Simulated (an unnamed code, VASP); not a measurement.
**NaCdCl3: VASP beside the unnamed code**

One calculation is typed for both programs; each brings its own data sets. How far apart do they land? The two relaxations start from unlike cells of this crystal (the structure described is the unnamed code's start), so only their ends are compared.

Program: the unnamed code. Level of theory: plane waves, with VASP 6.6.1 beside it; RPBE. Results are calculated unless marked as measured.

The structure was built from a prototype and need not be the compound's stable phase.

### 1. The structure

The structure is cubic, space group Pm-3m (No. 221). Conventional cell: a = 4.977 Å, b = 4.977 Å, c = 4.977 Å, α = 90.00°, β = 90.00°, γ = 90.00°. Nearest to Cd lie 6 Cl at 2.49 Å. Nearest to Cl lie 2 Cd at 2.49 Å and 4 Na at 3.52 Å. Nearest to Na lie 12 Cl at 3.52 Å. As first built, before any earlier steps moved the atoms or strained the cell (in the runner's words): all F replaced by Cl and Mg replaced by Cd in the Pm-3m structure of NaMgF3. Farther neighbours and most contacts between anions are not listed.

### 2. The unnamed code: relaxation of cell and atoms, RPBE

The unnamed code runs on its default PAW (the set named soft_2) files.

The relaxed volume is the usual yardstick between codes: in a stiff, nearly cubic crystal its relative difference is about their pressure difference at one cell divided by the bulk modulus.

The input, input.yaml:

```yaml
crystal:
  lattice:
    - [4.97739591, 0.0, 0.0]
    - [0.0, 4.97739591, 0.0]
    - [0.0, 0.0, 4.97739591]
  atoms:
    - { symbol: Cd, position: [0.5, 0.5, 0.5] }
    - { symbol: Cl, position: [0.0, 0.5, 0.5] }
    - { symbol: Cl, position: [0.5, 0.0, 0.5] }
    - { symbol: Cl, position: [0.5, 0.5, 0.0] }
    - { symbol: Na, position: [0.0, 0.0, 0.0] }
kpoints:
  mp_grid: { grid: [5, 5, 5] }
scf:
  occupations: { method: fermi_dirac, width: 0.05 }
hamiltonian:
  xc: rpbe
output:
  forces: true
  stress: true
  write_density: true
  write_potential: true
  elf: true
  volumetric_format: npy
relax:
  f_tol: 0.02
  max_steps: 50
  cell: {}
```

Started as:

```
dft run input.yaml --threads 1 --pin off --max-ram 4096MiB --backend cpu --events-out ev --progress --plain --runs-dir out
```

Numbers of over 12 decimals in the logs are rounded to 6 here.

What it wrote:

```text
Engine: dft, aarch64-unknown-linux-gnu
Pseudopotentials: kind: paw
Pseudopotential: Cd, paw, valence charge 20, recommended cutoff 420 eV (normal), Cd.paw
Pseudopotential: Cl, paw, valence charge 7, recommended cutoff 420 eV (normal), Cl.paw
Pseudopotential: Na, paw, valence charge 9, recommended cutoff 420 eV (normal), Na.paw
Functional definition: RPBE
  parameter kappa = 0.804
  parameter beta = 0.066725
  exchange = rpbe_x(kappa = kappa, mu = beta*pi^2/3)
  correlation = pbe_c(beta = beta)
Crystal: 5 atoms, lattice volume = 123.312 Å³
Basis set: ecut = 420 eV, 2469 PW (Γ), exchange–correlation on 72×72×72 points (8 copies of the dense FFT grid, shifted against one another)
Bands: 30, of which v1, the nominal top of the filled ones, is band 25 counted from 1 (24 counted from 0)
Symmetry: 48 space group operations
Space group: Pm-3m (ITA 221), of the structure as read, at distance tolerance 5.0e-5 Å
k-points: 10 of 125
Non-local potential: Cd, projectors of the file, l = 0: 3, l = 1: 2, l = 2: 2, l = 3: 1
Non-local potential: Cl, projectors of the file, l = 0: 2, l = 1: 2, l = 2: 2
Non-local potential: Na, projectors of the file, l = 0: 3, l = 1: 2, l = 2: 1
PAW form: soft (Blöchl's): semilocal exchange-correlation on the pseudo side does not see the compensation charge
PAW frozen core: Cd, regenerated for the run's functional, and the local potential with it (the file was generated under x = pbe(κ = 0.804, μ = 0.219515), c = pbe(β = 0.066725))
PAW frozen core: Cl, regenerated for the run's functional, and the local potential with it (the file was generated under x = pbe(κ = 0.804, μ = 0.219515), c = pbe(β = 0.066725))
PAW frozen core: Na, regenerated for the run's functional, and the local potential with it (the file was generated under x = pbe(κ = 0.804, μ = 0.219515), c = pbe(β = 0.066725))
PAW one-centre angular grid: Cd, 590 points (default); XC on 64 Gauss nodes
PAW one-centre angular grid: Cl, 110 points (default); XC on 64 Gauss nodes
PAW one-centre angular grid: Na, 110 points (default); XC on 64 Gauss nodes
Initial density: superposition of atomic densities (neutral atoms: chi_scale 0, normalization atom), corrected by the library's trained network
Initial wavefunctions: pseudopotential atomic-orbital guess
Functional: x = rpbe, c = pbe(β = 0.066725)
SCF iter   1: F=—  HF=-13007.259664 eV  |F-HF|=—  |Δ(HF+E_count)|=         —  Δρ=3.11e-3  dr2=1.02e-2  ethr=1.77e-3  ⟨swp⟩=6.5  Hψ=1300  notcnv=0
preconditioner: auto → Resta (q_TF=auto, 2.347 Å⁻¹)  ε∞=3.0  [insulator: Δε(μ)=2.477 eV  Ē_g=15.023 eV  σ=0.050 eV  W_gap=1.00  n_scr=26 (ndim 8)  ℏωp=21.1 eV  f_vac=0.178  D(μ)=0.00/eV (n_scr^D=0)  ε∞_Penn≈3.0]
SCF iter   2: F=—  HF=-13007.259386 eV  |F-HF|=—  |Δ(HF+E_count)|=   2.78e-4  Δρ=1.36e-3  dr2=1.89e-3  ethr=2.04e-5  ⟨swp⟩=2.8  Hψ=649  notcnv=0
SCF iter   3: F=—  HF=-13007.259608 eV  |F-HF|=—  |Δ(HF+E_count)|=   2.22e-4  Δρ=4.60e-4  dr2=2.52e-4  ethr=3.79e-6  ⟨swp⟩=2.0  Hψ=444  notcnv=0  defer=1
SCF iter   4: F=—  HF=-13007.259719 eV  |F-HF|=—  |Δ(HF+E_count)|=   1.11e-4  Δρ=8.93e-5  dr2=1.45e-5  ethr=5.04e-7  ⟨swp⟩=2.1  Hψ=437  notcnv=0  defer=1
SCF iter   5: F=—  HF=-13007.259862 eV  |F-HF|=—  |Δ(HF+E_count)|=   1.44e-4  Δρ=3.58e-5  dr2=2.17e-6  ethr=2.90e-8  ⟨swp⟩=2.0  Hψ=461  notcnv=0  defer=1
SCF iter   6: F=-13007.259866 eV  HF=-13007.259866 eV  |F-HF|=9.52e-8  |Δ(HF+E_count)|=   3.40e-6  Δρ=7.17e-6  dr2=6.91e-8  ethr=2.00e-10  ⟨swp⟩=7.0  Hψ=2027  notcnv=0
SCF 1 converged in 6 iterations: F = -13007.259866 eV  dr2 = 6.91e-8
  greatest PAW one-centre occupation: 1.000 electrons in one spin orbital (limit 2), on the Cd atom at site 0 (counted from 0), in its partial waves of l = 1
relax step   1: F+E_penalty+E_count = -13007.25986596 eV  Δ(F+E_penalty+E_count) = +0.000e0 eV  max|allowed force component| = 5.302e-29 eV/Å  Δτ_max = 0.0000 Å  P = +8.033 GPa  Ω = 123.312 Å³  (6 SCF iters, dr2 threshold 1.00e-7 eV, accepted)
[...]
relax step   5: F+E_penalty+E_count = -13007.80490083 eV  Δ(F+E_penalty+E_count) = -2.939e-3 eV  max|allowed force component| = 3.136e-29 eV/Å  Δτ_max = 0.0000 Å  P = +0.050 GPa  Ω = 149.181 Å³  stress off target by 5.02e-2 GPa  SCF on the basis re-selected at this cell (its energy is not comparable with the rows above)  (9 SCF iters)
[...]
relax step   6: F+E_penalty+E_count = -13007.80491282 eV  Δ(F+E_penalty+E_count) = -1.199e-5 eV  max|allowed force component| = 3.347e-29 eV/Å  Δτ_max = 0.0000 Å  P = +0.002 GPa  Ω = 149.451 Å³  energy of the carried Pulay correction = -3.222e-5 eV  (5 SCF iters, dr2 threshold 6.29e-9 eV, accepted)
[...]
relax step   7: F+E_penalty+E_count = -13007.80494712 eV  Δ(F+E_penalty+E_count) = -3.429e-5 eV  max|allowed force component| = 9.588e-30 eV/Å  Δτ_max = 0.0000 Å  P = +0.002 GPa  Ω = 149.451 Å³  stress off target by 2.32e-3 GPa  SCF on the basis re-selected at this cell (its energy is not comparable with the rows above)  (5 SCF iters)
basis re-selected at this cell: Δ(F+E_penalty+E_count) = -3.429e-5 eV, ΔP = -0.000 GPa vs the last step (what re-selecting the basis moved, of the pressure what is left beyond the Pulay correction that the steps carried, after the strain that the cell walked since its last selection, with what the two solves' SCF thresholds leave and, on support functions, any second-order correction that the steps lacked; it is no m [...]
SCF converged after 5 iterations
Free energy (F): -13007.804947 eV
Harris-Foulkes:  -13007.804947 eV  (|F-HF|=1.09e-11)
Internal energy: -13007.804947 eV  (E = F + TS)
E sigma→0 (E₀):  -13007.804947 eV
Fermi energy:    2.602708 eV
--- Per-component energies (eV) ---
  E_band       = -896.111073
  E_kinetic    = 1107.115414
  E_local      = -6998.333464  (includes V_loc(G=0)·N_el)
  E_nonlocal   = 232.438802
  E_hartree    = 2985.627145
  E_xc         = -537.981986
  E_vxc        = -636.696048  (∫ρ·V_xc dr)
  E_paw        = -6346.877720  (= ΣΔE_a)
  E_vpaw       = -571.890443  (= ΣTr[D̂ρ^β])
  E_aug_tail   = 0.000213  (compensation charges beyond the density's cutoff)
  E_ewald      = -3449.530374
  E_core_change = -0.262977  (= ΣΔE_core)
  E_smearing   = -0.000000  (= −TS)
  E_closure    = 0.000000  (closes the sum)
  Σ components = -13007.804947   (vs F -13007.804947, Δ=0.00e0)
--- Forces (eV/Å), atoms counted from 1 ---
  atom   1  Cd     0.00000000    -0.00000000    -0.00000000
  atom   2  Cl     0.00000000    -0.00000000    -0.00000000
  atom   3  Cl    -0.00000000    -0.00000000    -0.00000000
  atom   4  Cl     0.00000000     0.00000000    -0.00000000
  atom   5  Na     0.00000000     0.00000000    -0.00000000
  max |Σ_I F_I| component: 1.59e-29 eV/Å
--- Stress (GPa, compression-positive) ---
        0.002325      -0.000000      -0.000000
       -0.000000       0.002325      -0.000000
       -0.000000      -0.000000       0.002325
  P = ⅓ Tr σ = 0.0023 GPa (0.023 kbar)
--- Band table (eV; the first three rows and the last of 10) ---
  k-point 0: bands = [... 21 lower, 0.9551, 1.0523, 1.0523, 1.0523, 3.5188, 5.7400, 9.9878, 9.9878, ... 1 higher]
  k-point 1: bands = [... 21 lower, 0.9204, 0.9204, 1.0302, 1.0302, 4.2464, 6.0758, 9.5283, 10.3762, ... 1 higher]
  k-point 2: bands = [... 21 lower, 0.8280, 0.8481, 1.0212, 1.0212, 5.6326, 6.8614, 8.5360, 10.4179, ... 1 higher]
  k-point 9: bands = [... 21 lower, 1.2880, 1.4297, 1.4812, 1.4812, 6.7319, 7.5751, 8.6364, 8.6364, ... 1 higher]
--- Relaxed structure (5 steps of the walk, 5 accepted, 2 SCFs on fresh bases) ---
  F+E_penalty+E_count = -13007.80494712 eV   max|allowed force component| = 9.588e-30 eV/Å   (the final SCF, on the basis selected at the relaxed cell)
  cell:  # Å, volume = 149.4506 Å³
    - [5.306798, 0, 0]
    - [0, 5.306798, 0]
    - [0, 0, 5.306798]
  atoms:
    - { symbol: Cd, position: [0.5, 0.5, 0.5] }
    - { symbol: Cl, position: [0, 0.5, 0.5] }
    - { symbol: Cl, position: [0.5, 0, 0.5] }
    - { symbol: Cl, position: [0.5, 0.5, 0] }
    - { symbol: Na, position: [0, 0, 0] }
```

The job ended after 16 s (1 thread of Arm Neoverse V2, shared host; peak memory 0.39 GiB).

### 3. VASP: relaxation of cell and atoms, RPBE

Its own start cell and the same functional, mesh and smearing now go to VASP, with its own data sets.

Lines of VASP's logs that name or quote its potential files are left out.

The input, INCAR:

```
SYSTEM = NaCdCl3
PREC = Accurate
ENCUT = 500
EDIFF = 1E-07
NELM = 120
ISMEAR = -1
SIGMA = 0.05
LREAL = .FALSE.
ALGO = Normal
GGA = RP
NBANDS = 26
LORBIT = 11
LWAVE = .FALSE.
LCHARG = .FALSE.
ISIF = 3
IBRION = 2
NSW = 80
EDIFFG = -0.005
LASPH = .TRUE.
GGA_COMPAT = .FALSE.
NELMIN = 4
EFERMI = MIDGAP
KPAR = 2
```

The input, POSCAR:

```
NaCdCl3
1.0
    5.3024963198      0.0000000000      0.0000000000
    0.0000000000      5.3024963198      0.0000000000
    0.0000000000      0.0000000000      5.3024963198
Cd Cl Na
1 3 1
Direct
    0.5000000000      0.5000000000      0.5000000000
    0.0000000000      0.5000000000      0.5000000000
    0.5000000000      0.0000000000      0.5000000000
    0.5000000000      0.5000000000      0.0000000000
    0.0000000000      0.0000000000      0.0000000000
```

The input, KPOINTS:

```
Automatic mesh
0
Gamma
5 5 5
0 0 0
```

PAW data sets: Cd, Cl and Na_pv (PBE family, release 64).

Started as:

```
mpirun -np 2 vasp_std
```

What it wrote:

```text
[banner, memory and clock lines left out]
running    2 mpi-ranks, on    1 nodes
 distrk:  each k-point on    1 cores,    2 groups
 distr:  one band on    1 cores,    1 groups

 POSCAR found type information on POSCAR CdClNa
 POSCAR found :  3 types and       5 ions
|                                                                             |
|               ----> ADVICE to this user running VASP <----                  |
|                                                                             |
|     You enforced a specific xc type in the INCAR file but a different       |
|     [... a line on the potential file left out ...]
|     I HOPE YOU KNOW WHAT YOU ARE DOING!                                     |
|                                                                             |

 LDA part: xc-table for (Slater+PW92), standard interpolation
 POSCAR, INCAR and KPOINTS ok, starting setup
 FFT: planning ... GRIDC
 FFT: planning ... GRID_SOFT
 FFT: planning ... GRID
 WAVECAR not read
 entering main loop
       N       E                     dE             d eps       ncg     rms          rms(c)
DAV:   1     0.324749320657E+03    0.32475E+03   -0.18338E+04   536   0.136E+03
DAV:   2     0.183430336853E+02   -0.30641E+03   -0.29465E+03   614   0.329E+02
DAV:   3    -0.131698509420E+02   -0.31513E+02   -0.31341E+02   598   0.109E+02
DAV:   4    -0.138964562282E+02   -0.72661E+00   -0.72464E+00   646   0.179E+01
DAV:   5    -0.139127101541E+02   -0.16254E-01   -0.16250E-01   680   0.276E+00    0.782E+00
DAV:   6    -0.127656374460E+02    0.11471E+01   -0.20811E+00   622   0.127E+01    0.673E+00
DAV:   7    -0.126392087907E+02    0.12643E+00   -0.73380E-01   582   0.497E+00    0.363E+00
DAV:   8    -0.126400627499E+02   -0.85396E-03   -0.10436E-01   564   0.320E+00    0.689E-01
DAV:   9    -0.126384151630E+02    0.16476E-02   -0.15605E-02   656   0.130E+00    0.222E-01
DAV:  10    -0.126391051848E+02   -0.69002E-03   -0.32451E-03   548   0.446E-01    0.922E-02
DAV:  11    -0.126393759425E+02   -0.27076E-03   -0.21305E-03   542   0.439E-01    0.746E-02
DAV:  12    -0.126392985876E+02    0.77355E-04   -0.26040E-04   704   0.166E-01    0.228E-02
DAV:  13    -0.126392999225E+02   -0.13349E-05   -0.21084E-05   584   0.294E-02    0.111E-02
DAV:  14    -0.126392993432E+02    0.57931E-06   -0.13572E-05   580   0.330E-02    0.594E-03
DAV:  15    -0.126392993365E+02    0.66802E-08   -0.90129E-07   674   0.756E-03
   1 F= -.12639299E+02 E0= -.12639299E+02  d E =-.126393E+02
 curvature:   0.00 expect dE= 0.000E+00 dE for cont linesearch  0.000E+00
 trial: gam= 0.00000 g(F)=  0.000E+00 g(S)=  0.431E-03 ort = 0.000E+00 (trialstep = 0.100E+01)
 search vector abs. value=  0.431E-03
 bond charge predicted
       N       E                     dE             d eps       ncg     rms          rms(c)
DAV:   1    -0.126433447506E+02   -0.40454E-02   -0.85275E-02   596   0.271E+00    0.443E-01
DAV:   2    -0.126401033386E+02    0.32414E-02   -0.68270E-03   614   0.752E-01    0.157E-01
DAV:   3    -0.126396461213E+02    0.45722E-03   -0.12968E-03   624   0.267E-01    0.119E-01
DAV:   4    -0.126395848398E+02    0.61282E-04   -0.52958E-05   548   0.597E-02    0.237E-02
DAV:   5    -0.126395764667E+02    0.83731E-05   -0.92694E-06   554   0.230E-02    0.534E-03
DAV:   6    -0.126395764027E+02    0.64017E-07   -0.70418E-07   656   0.717E-03
   2 F= -.12639576E+02 E0= -.12639576E+02  d E =-.277066E-03
 trial-energy change:   -0.000277  1 .order   -0.000272   -0.000431   -0.000113
 step:   1.3176(harm=  1.3566)  dis= 0.00000  next Energy=   -12.639595 (dE=-0.295E-03)
 bond charge predicted
       N       E                     dE             d eps       ncg     rms          rms(c)
DAV:   1    -0.126399776624E+02   -0.40120E-03   -0.85931E-03   594   0.857E-01    0.139E-01
DAV:   2    -0.126396570896E+02    0.32057E-03   -0.68656E-04   612   0.239E-01    0.500E-02
DAV:   3    -0.126396106835E+02    0.46406E-04   -0.13083E-04   622   0.846E-02    0.379E-02
DAV:   4    -0.126396003396E+02    0.10344E-04   -0.52892E-06   544   0.189E-02    0.735E-03
DAV:   5    -0.126395983538E+02    0.19857E-05   -0.93494E-07   552   0.729E-03    0.167E-03
DAV:   6    -0.126395982862E+02    0.67655E-07   -0.63919E-08   466   0.229E-03
   3 F= -.12639598E+02 E0= -.12639598E+02  d E =-.298950E-03
 curvature:  -0.67 expect dE=-0.611E-06 dE for cont linesearch -0.611E-06
 trial: gam=-0.04389 g(F)=  0.180E-65 g(S)=  0.912E-06 ort = 0.198E-04 (trialstep = 0.106E+01)
 search vector abs. value=  0.203E-08
 reached required accuracy - stopping structural energy minimisation
```

(Part 1 of 2 ends here.)

[Lines on the potential files, build, host, timing and source positions are cut from VASP's logs without a mark.]

[Logs are printed without paths, hosts, clocks, repeated set-up lines and the standing remarks that a program may print on its own settings, such as how far it seeks lower states.]

[Hosts, paths, dates, database ids (printed as entryN), source tags and the programs' standing remarks are cut or masked in the printed files.]

[VASP runs that did not converge can be left out without a line of their own.]
